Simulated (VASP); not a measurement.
**Ti2InC under strain**

Aim: follow the pressure of Ti2InC through compression, expansion and shear. All runs use r2SCAN. Left out of this account: 1 further run (fields: a reference on another mesh). The start is a computed cell from the Materials Project.

Calculated with VASP 6.6.1; r2SCAN; plane waves and PAW (Ti_sv, In_d, C).

### 1. Set-up

It takes space group P6_3/mmc (No. 194, hexagonal). Conventional cell: a = 3.136 Å, b = 3.136 Å, c = 14.131 Å, α = 90.00°, β = 90.00°, γ = 120.00°. Nearest to Ti lie 3 C at 2.13 Å and 3 Ti at 2.87 Å and 3 In at 3.02 Å. Nearest to In lie 6 Ti at 3.02 Å and 6 In at 3.14 Å. Nearest to C lie 6 Ti at 2.13 Å. Farther neighbours are not listed.

Coordinates:

```
Ti In C
1.0
     3.13559    0.00000    0.00000
    -1.56779    2.71550    0.00000
     0.00000    0.00000   14.13051
Ti In C
4 2 2
Direct
  0.66667 0.33333 0.57876
  0.66667 0.33333 0.92124
  0.33333 0.66667 0.07876
  0.33333 0.66667 0.42124
  0.66667 0.33333 0.25000
  0.33333 0.66667 0.75000
  0.00000 0.00000 0.50000
  0.00000 0.00000 0.00000
```

### 2. Bands, cell as listed

Levels along the symmetry lines show where the bands peak and cross; KPOINTS_OPT computes them in the converged potential. r2SCAN adds the kinetic-energy density, costs more than a GGA and is run with LASPH.

File INCAR:

```
SYSTEM = Ti2InC
PREC = Accurate
ENCUT = 520
EDIFF = 1E-06
NELM = 100
ISMEAR = -1
SIGMA = 0.05
LREAL = .FALSE.
ALGO = Normal
METAGGA = R2SCAN
LASPH = .TRUE.
NBANDS = 62
LORBIT = 11
LWAVE = .FALSE.
LCHARG = .FALSE.
KPAR = 8
```

File POSCAR:

```
Ti2InC
1.0
    3.1355898063      0.0000000000      0.0000000000
   -1.5677949031      2.7155004281      0.0000000000
    0.0000000000      0.0000000000     14.1305132300
Ti In C
4 2 2
Direct
    0.6666666700      0.3333333300      0.5787604700
    0.6666666700      0.3333333300      0.9212395300
    0.3333333300      0.6666666700      0.0787604700
    0.3333333300      0.6666666700      0.4212395300
    0.6666666700      0.3333333300      0.2500000000
    0.3333333300      0.6666666700      0.7500000000
    0.0000000000      0.0000000000      0.5000000000
    0.0000000000      0.0000000000      0.0000000000
```

File KPOINTS:

```
Automatic mesh
0
Gamma
11 11 3
0 0 0
```

File KPOINTS_OPT:

```
Line mode
12
Line-mode
Reciprocal
  0.00000000   0.00000000   0.00000000 GAMMA
  0.50000000   0.00000000   0.00000000 M

  0.50000000   0.00000000   0.00000000 M
  0.33333333   0.33333333   0.00000000 K

  0.33333333   0.33333333   0.00000000 K
  0.00000000   0.00000000   0.00000000 GAMMA

  0.00000000   0.00000000   0.00000000 GAMMA
  0.00000000   0.00000000   0.50000000 A

  0.00000000   0.00000000   0.50000000 A
  0.50000000   0.00000000   0.50000000 L

  0.50000000   0.00000000   0.50000000 L
  0.33333333   0.33333333   0.50000000 H

  0.33333333   0.33333333   0.50000000 H
  0.00000000   0.00000000   0.50000000 A

  0.50000000   0.00000000   0.50000000 L
  0.50000000   0.00000000   0.00000000 M

  0.33333333   0.33333333   0.00000000 K
  0.33333333   0.33333333   0.50000000 H
```

Potentials, in the order of the species: Ti_sv, In_d and C (PBE family, release 64).

Launch:

```sh
$ mpirun -np 8 vasp_std
```

The program printed:

```text
[banner, memory and clock lines left out]
running    8 mpi-ranks, on    1 nodes
 distrk:  each k-point on    1 cores,    8 groups
 distr:  one band on    1 cores,    1 groups

 POSCAR found type information on POSCAR TiInC
 POSCAR found :  3 types and       8 ions
|                                                                             |
|           W    W    AA    RRRRR   N    N  II  N    N   GGGG   !!!           |
|           W    W   A  A   R    R  NN   N  II  NN   N  G    G  !!!           |
|           W    W  A    A  R    R  N N  N  II  N N  N  G       !!!           |
|           W WW W  AAAAAA  RRRRR   N  N N  II  N  N N  G  GGG   !            |
|           WW  WW  A    A  R   R   N   NN  II  N   NN  G    G                |
|           W    W  A    A  R    R  N    N  II  N    N   GGGG   !!!           |
|                                                                             |
|     For optimal performance we recommend to set                             |
|       NCORE = 2 up to number-of-cores-per-socket                            |
|     NCORE specifies how many cores store one orbital (NPAR=cpu/NCORE).      |
|     This setting can greatly improve the performance of VASP for DFT.       |
|     The default, NCORE=1 might be grossly inefficient on modern             |
|     multi-core architectures or massively parallel machines. Do your        |
|     Unfortunately you need to use the default for GW and RPA                |
|     calculations (for HF NCORE is supported but not extensively tested      |
|     yet).                                                                   |
|                                                                             |

|                                                                             |
|               ----> ADVICE to this user running VASP <----                  |
|                                                                             |
|     You enforced a specific xc type in the INCAR file but a different       |
|     [... a line on the potential file left out ...]
|     I HOPE YOU KNOW WHAT YOU ARE DOING!                                     |
|                                                                             |

 LDA part: xc-table for (None), standard interpolation
 POSCAR, INCAR and KPOINTS ok, starting setup
 FFT: planning ... GRIDC
 FFT: planning ... GRID_SOFT
 FFT: planning ... GRID
 WAVECAR not read
 entering main loop
       N       E                     dE             d eps       ncg     rms          rms(c)
DAV:   1     0.107734490470E+04    0.10773E+04   -0.38368E+04  3990   0.183E+03
DAV:   2     0.394418571036E+02   -0.10379E+04   -0.99006E+03  3968   0.555E+02
DAV:   3    -0.131308428119E+03   -0.17075E+03   -0.16234E+03  4718   0.207E+02
DAV:   4    -0.155543114230E+03   -0.24235E+02   -0.23831E+02  6442   0.683E+01
DAV:   5    -0.157238821272E+03   -0.16957E+01   -0.16898E+01  6034   0.152E+01    0.324E+01
DAV:   6    -0.122271690389E+03    0.34967E+02   -0.59255E+01  5254   0.597E+01    0.848E+00
DAV:   7    -0.123128340138E+03   -0.85665E+00   -0.71467E+00  4818   0.132E+01    0.578E+00
DAV:   8    -0.123171481947E+03   -0.43142E-01   -0.71329E-01  6048   0.422E+00    0.270E+00
DAV:   9    -0.123199463881E+03   -0.27982E-01   -0.67312E-02  5426   0.134E+00    0.128E+00
DAV:  10    -0.123212591975E+03   -0.13128E-01   -0.36507E-02  5716   0.913E-01    0.252E-01
DAV:  11    -0.123213626675E+03   -0.10347E-02   -0.48334E-03  5830   0.349E-01    0.145E-01
DAV:  12    -0.123213717435E+03   -0.90760E-04   -0.56418E-04  5998   0.115E-01    0.766E-02
DAV:  13    -0.123213650132E+03    0.67303E-04   -0.94276E-05  5298   0.522E-02    0.220E-02
DAV:  14    -0.123213655363E+03   -0.52306E-05   -0.83833E-06  5120   0.172E-02    0.716E-03
DAV:  15    -0.123213657057E+03   -0.16937E-05   -0.17376E-06  3330   0.861E-03    0.525E-03
DAV:  16    -0.123213658304E+03   -0.12472E-05   -0.45541E-07  2398   0.575E-03    0.901E-04
DAV:  17    -0.123213658453E+03   -0.14888E-06   -0.13575E-07  2344   0.269E-03
   1 F= -.12321366E+03 E0= -.12320323E+03  d E =-.208555E-01
 Start KPOINTS_OPT (optional k-point list driver)
k-point batch [1-32\108]
       N       E                     dE             ncg
DAV:   1     0.703846408212E+04   -0.69449E+05     3982
DAV:   2    -0.251837516299E+05   -0.32222E+05     3968
DAV:   3    -0.304409577253E+05   -0.52572E+04     4586
DAV:   4    -0.311967389450E+05   -0.75578E+03     6026
DAV:   5    -0.312500992324E+05   -0.53360E+02     5946
DAV:   6    -0.312521945104E+05   -0.20953E+01     6174
DAV:   7    -0.312522647914E+05   -0.70281E-01     6026
DAV:   8    -0.312522677842E+05   -0.29929E-02     5996
DAV:   9    -0.312522679841E+05   -0.19983E-03     5410
DAV:  10    -0.312522679886E+05   -0.45760E-05     3930
DAV:  11    -0.312522679891E+05   -0.50171E-06     2834
[...]
k-point batch [97-108\108]
       N       E                     dE             ncg
DAV:   1     0.471101276565E+05   -0.39200E+05     1504
DAV:   2     0.352525440216E+05   -0.11858E+05     1488
DAV:   3     0.333982222323E+05   -0.18543E+04     1672
DAV:   4     0.331332205731E+05   -0.26500E+03     2272
DAV:   5     0.331084395476E+05   -0.24781E+02     2314
DAV:   6     0.331072813247E+05   -0.11582E+01     2336
DAV:   7     0.331072402722E+05   -0.41052E-01     2290
DAV:   8     0.331072384917E+05   -0.17806E-02     2282
DAV:   9     0.331072383907E+05   -0.10091E-03     2034
DAV:  10     0.331072383865E+05   -0.42315E-05     1658
DAV:  11     0.331072383862E+05   -0.28182E-06     1194
```

Run time: 2.5 min. Hardware: 8 MPI ranks of Intel Xeon 6975P-C (Granite Rapids), shared host; peak memory 4.1 GiB.

Lines that name or quote the potential files are left out of all logs, and their timing lines are given in words.

From OUTCAR (step 2):

```text
ion  position               nearest neighbor table
   1  0.667  0.333  0.579-   7 2.13   7 2.13   7 2.13   4 2.87   4 2.87   4 2.87   6 3.02   6 3.02
                             6 3.02
   2  0.667  0.333  0.921-   8 2.13   8 2.13   8 2.13   3 2.87   3 2.87   3 2.87   6 3.02   6 3.02
                             6 3.02
   3  0.333  0.667  0.079-   8 2.13   8 2.13   8 2.13   2 2.87   2 2.87   2 2.87   5 3.02   5 3.02
                             5 3.02
   4  0.333  0.667  0.421-   7 2.13   7 2.13   7 2.13   1 2.87   1 2.87   1 2.87   5 3.02   5 3.02
                             5 3.02
   5  0.667  0.333  0.250-   3 3.02   4 3.02   3 3.02   4 3.02   3 3.02   4 3.02
   6  0.333  0.667  0.750-   1 3.02   2 3.02   1 3.02   2 3.02   1 3.02   2 3.02
   7  0.000  0.000  0.500-   1 2.13   4 2.13   4 2.13   1 2.13   1 2.13   4 2.13
   8  0.000  0.000  0.000-   2 2.13   3 2.13   3 2.13   2 2.13   2 2.13   3 2.13

  LATTYP: Found a hexagonal cell.
 ALAT       =     3.1355898063
 C/A-ratio  =     4.5064929098

 Subroutine GETGRP returns: Found 24 space group operations
 (whereof 12 operations were pure point group operations)

The static configuration has the point symmetry D_3d.
 The point group associated with its full space group is D_6h.

 Found     32 irreducible k-points:

   k-points           NKPTS =     32   k-points in BZ     NKDIM =     32   number of bands    NBANDS=     62

   dimension x,y,z NGX =    24 NGY =   24 NGZ =  108
   dimension x,y,z NGXF=    48 NGYF=   48 NGZF=  216

   ENCUT  =  520.0 eV  38.22 Ry    6.18 a.u.   5.83  5.83 26.27*2*pi/ulx,y,z

   NELECT =      82.0000    total number of electrons

 k-points in reciprocal lattice and weights: Automatic mesh
   0.00000000  0.00000000  0.00000000       0.003
   0.09090909 -0.00000000  0.00000000       0.017
   0.18181818  0.00000000  0.00000000       0.017
   0.27272727  0.00000000  0.00000000       0.017
   0.36363636  0.00000000  0.00000000       0.017
   0.45454545 -0.00000000  0.00000000       0.017
   0.09090909  0.09090909  0.00000000       0.017
   0.18181818  0.09090909  0.00000000       0.033
   0.27272727  0.09090909  0.00000000       0.033
[...]
0.27272727  0.27272727  0.33333333       0.033
   0.36363636  0.27272727  0.33333333       0.033

 average (electrostatic) potential at core
       1 -76.4046       2 -76.4046       3 -76.4046       4 -76.4046       5 -97.4079
       6 -97.4079       7 -46.8774       8 -46.8774

 E-fermi :   8.9969

 k-point     1 :       0.0000    0.0000    0.0000
  band No.  band energies     occupation
    ...
     34       6.1564      2.00000
     35       6.1564      2.00000
     36       6.1715      2.00000
     37       6.1715      2.00000
     38       6.9889      2.00000
     39       9.7006      0.00000
     40       9.7398      0.00000
     41       9.7398      0.00000
     42       9.7398      0.00000
     43       9.7398      0.00000
    ...

 k-point     2 :       0.0909   -0.0000    0.0000
  band No.  band energies     occupation
    ...
     34       5.9650      2.00000
     35       6.1810      2.00000
     36       6.1941      2.00000
     37       6.5817      2.00000
     38       7.0590      2.00000
     39       9.5181      0.00006
     40       9.5457      0.00003
     41       9.6736      0.00000
     42       9.8265      0.00000
     43       9.8330      0.00000
    ...

 k-point     3 :       0.1818    0.0000    0.0000
  band No.  band energies     occupation
    ...
     36       6.2365      2.00000
     37       6.9336      2.00000
     38       7.3142      2.00000
     39       8.9575      1.37523
     40       8.9850      1.11835
     41       9.5595      0.00003
     42       9.9117      0.00000
     43       9.9243      0.00000
     44      10.0293      0.00000
     45      10.0722      0.00000
    ...

  Total       -0.0042741     -0.0042741      0.1278412     -0.0000000     -0.0000000      0.0000000
  in kB       -0.0569153     -0.0569153      1.7023714     -0.0000000     -0.0000000      0.0000000
  external PRESSURE =       0.5295136 kB  Pullay stress =       0.0000000 kB

  energy-cutoff  :      520.00
  volume of cell :      120.32
      direct lattice vectors                 reciprocal lattice vectors
     3.135589806  0.000000000  0.000000000     0.318919266  0.184128124  0.000000000
    -1.567794903  2.715500428  0.000000000     0.000000000  0.368256248  0.000000000
     0.000000000  0.000000000 14.130513230     0.000000000  0.000000000  0.070768838

 POSITION                                       TOTAL-FORCE (eV/Angst)
 -----------------------------------------------------------------------------------
      1.56779      0.90517      8.17818         0.000000     -0.000000      0.002889
      1.56779      0.90517     13.01759         0.000000     -0.000000     -0.002889
     -0.00000      1.81033      1.11293        -0.000000      0.000000      0.002889
     -0.00000      1.81033      5.95233        -0.000000      0.000000     -0.002889
      1.56779      0.90517      3.53263         0.000000     -0.000000      0.000000
     -0.00000      1.81033     10.59788         0.000000      0.000000      0.000000
      0.00000      0.00000      7.06526        -0.000000     -0.000000      0.000000
      0.00000      0.00000      0.00000        -0.000000     -0.000000      0.000000
 -----------------------------------------------------------------------------------
    total drift:                               -0.000022      0.000013     -0.000000

  FREE ENERGIE OF THE ION-ELECTRON SYSTEM (eV)
  ---------------------------------------------------
  free  energy   TOTEN  =      -123.2136584528 eV

  energy  without entropy=     -123.1928029390  energy(sigma->0) =     -123.20323070

 total charge
# of ion       s       p       d       tot
------------------------------------------
    1        2.189   6.194   1.894  10.277
    2        2.189   6.194   1.894  10.277
    3        2.189   6.194   1.894  10.277
    4        2.189   6.194   1.894  10.277
    5        0.905   0.843   9.844  11.592
    6        0.905   0.843   9.844  11.592
    7        0.904   1.545   0.000   2.449
    8        0.904   1.545   0.000   2.449
--------------------------------------------------
tot         12.374  29.553  27.263  69.190

[... 3 further parts left out ...]
```

Spin-orbit coupling is off here; with elements this heavy it splits and shifts levels by tenths of an eV or more. The PAW data sets were made with PBE, which is usual practice but a small mismatch for other functionals.

This step gave:

- SCF cycles: 17
- electrons: 82
- bands: 62
- irreducible k-points: 32
- symmetry operations: 24
- free energy (TOTEN): -123.2137 eV
- energy at zero smearing: -123.2032 eV
- Fermi energy: 8.997 eV
- pressure: 0.05295 GPa
- metallic: yes

Electronic bands along the path, in eV, zero at the Fermi level; # counts the bands kept:

| point | #11 | #12 | #13 | #14 | #15 | #16 | #17 | #18 |
| --- | --- | --- | --- | --- | --- | --- | --- | --- |
| Γ | 0.70 | 0.74 | 0.74 | 0.74 | 0.74 | 0.83 | 1.64 | 1.64 |
| 0.45 of the way | -0.36 | -0.33 | 0.43 | 0.69 | 1.01 | 1.16 | 1.23 | 1.46 |
| M | -1.41 | -1.32 | -1.03 | -1.02 | 1.85 | 2.07 | 2.11 | 2.35 |
| 0.55 of the way | -1.19 | -0.98 | -0.86 | -0.50 | 0.82 | 1.46 | 1.77 | 1.77 |
| K | -1.14 | -1.04 | -1.01 | -1.01 | -0.11 | 1.23 | 1.44 | 1.44 |
| 0.55 of the way | -0.50 | -0.37 | 0.28 | 0.55 | 0.64 | 1.14 | 1.27 | 1.89 |
| Γ | 0.70 | 0.74 | 0.74 | 0.74 | 0.74 | 0.83 | 1.64 | 1.64 |
| 0.55 of the way | 0.73 | 0.74 | 0.74 | 0.74 | 0.74 | 0.81 | 1.65 | 1.65 |
| A | 0.74 | 0.74 | 0.74 | 0.74 | 0.78 | 0.78 | 1.67 | 1.67 |
| 0.55 of the way | -0.64 | -0.64 | 0.29 | 0.29 | 1.35 | 1.35 | 1.36 | 1.36 |
| L | -1.36 | -1.36 | -1.02 | -1.02 | 1.99 | 1.99 | 2.19 | 2.19 |
| 0.45 of the way | -1.16 | -1.16 | -0.72 | -0.72 | 1.31 | 1.31 | 1.82 | 1.82 |
| H | -1.23 | -1.23 | -0.91 | -0.91 | 0.53 | 0.53 | 1.30 | 1.30 |
| 0.45 of the way | -0.59 | -0.59 | 0.20 | 0.20 | 0.77 | 0.77 | 1.76 | 1.76 |
| A | 0.74 | 0.74 | 0.74 | 0.74 | 0.78 | 0.78 | 1.67 | 1.67 |
| jump to L | -1.36 | -1.36 | -1.02 | -1.02 | 1.99 | 1.99 | 2.19 | 2.19 |
| 0.55 of the way | -1.39 | -1.33 | -1.03 | -1.02 | 1.89 | 2.08 | 2.10 | 2.31 |
| M | -1.41 | -1.32 | -1.03 | -1.02 | 1.85 | 2.07 | 2.11 | 2.35 |
| jump to K | -1.14 | -1.04 | -1.01 | -1.01 | -0.11 | 1.23 | 1.44 | 1.44 |
| 0.45 of the way | -1.19 | -1.18 | -0.96 | -0.96 | 0.07 | 1.01 | 1.37 | 1.37 |
| H | -1.23 | -1.23 | -0.91 | -0.91 | 0.53 | 0.53 | 1.30 | 1.30 |

Of the projections kept (Ti, In, C), the largest for each band there; the rest of the weight can lie on other orbitals:

| point | #11 | #12 | #13 | #14 | #15 | #16 | #17 | #18 |
| --- | --- | --- | --- | --- | --- | --- | --- | --- |
| Γ | Ti 0.97 | Ti 1.00 | Ti 1.00 | Ti 1.00 | Ti 1.00 | Ti 0.99 | Ti 0.99 | Ti 0.99 |
| M | Ti 0.96 | Ti 0.99 | Ti 0.68 | Ti 0.73 | Ti 0.90 | Ti 0.95 | Ti 0.92 | Ti 0.99 |
| K | In 0.69 | In 0.46 | Ti 0.78 | Ti 0.78 | Ti 0.96 | Ti 0.93 | Ti 0.79 | Ti 0.79 |
| Γ | Ti 0.97 | Ti 1.00 | Ti 1.00 | Ti 1.00 | Ti 1.00 | Ti 0.99 | Ti 0.99 | Ti 0.99 |
| A | Ti 1.00 | Ti 1.00 | Ti 1.00 | Ti 1.00 | Ti 0.99 | Ti 0.99 | Ti 0.99 | Ti 0.99 |
| L | Ti 0.97 | Ti 0.97 | Ti 0.71 | Ti 0.71 | Ti 0.90 | Ti 0.90 | Ti 0.96 | Ti 0.96 |

There is no gap at this level.

(Part 1 of 5 ends here.)

[Lines on the potential files, build, host, timing and source positions are cut from VASP's logs without a mark.]

[Logs are printed without paths, hosts, clocks, repeated set-up lines and the standing remarks that a program may print on its own settings, such as how far it seeks lower states.]

[Hosts, paths, dates, database ids (printed as entryN), source tags and the programs' standing remarks are cut or masked in the printed files.]

[A measured line is paired with the nearest computed mode of its activity, which favours agreement.]

[In band tables of VASP the shares of atoms and orbitals are scaled to a sum of 1 inside the atoms' spheres.]
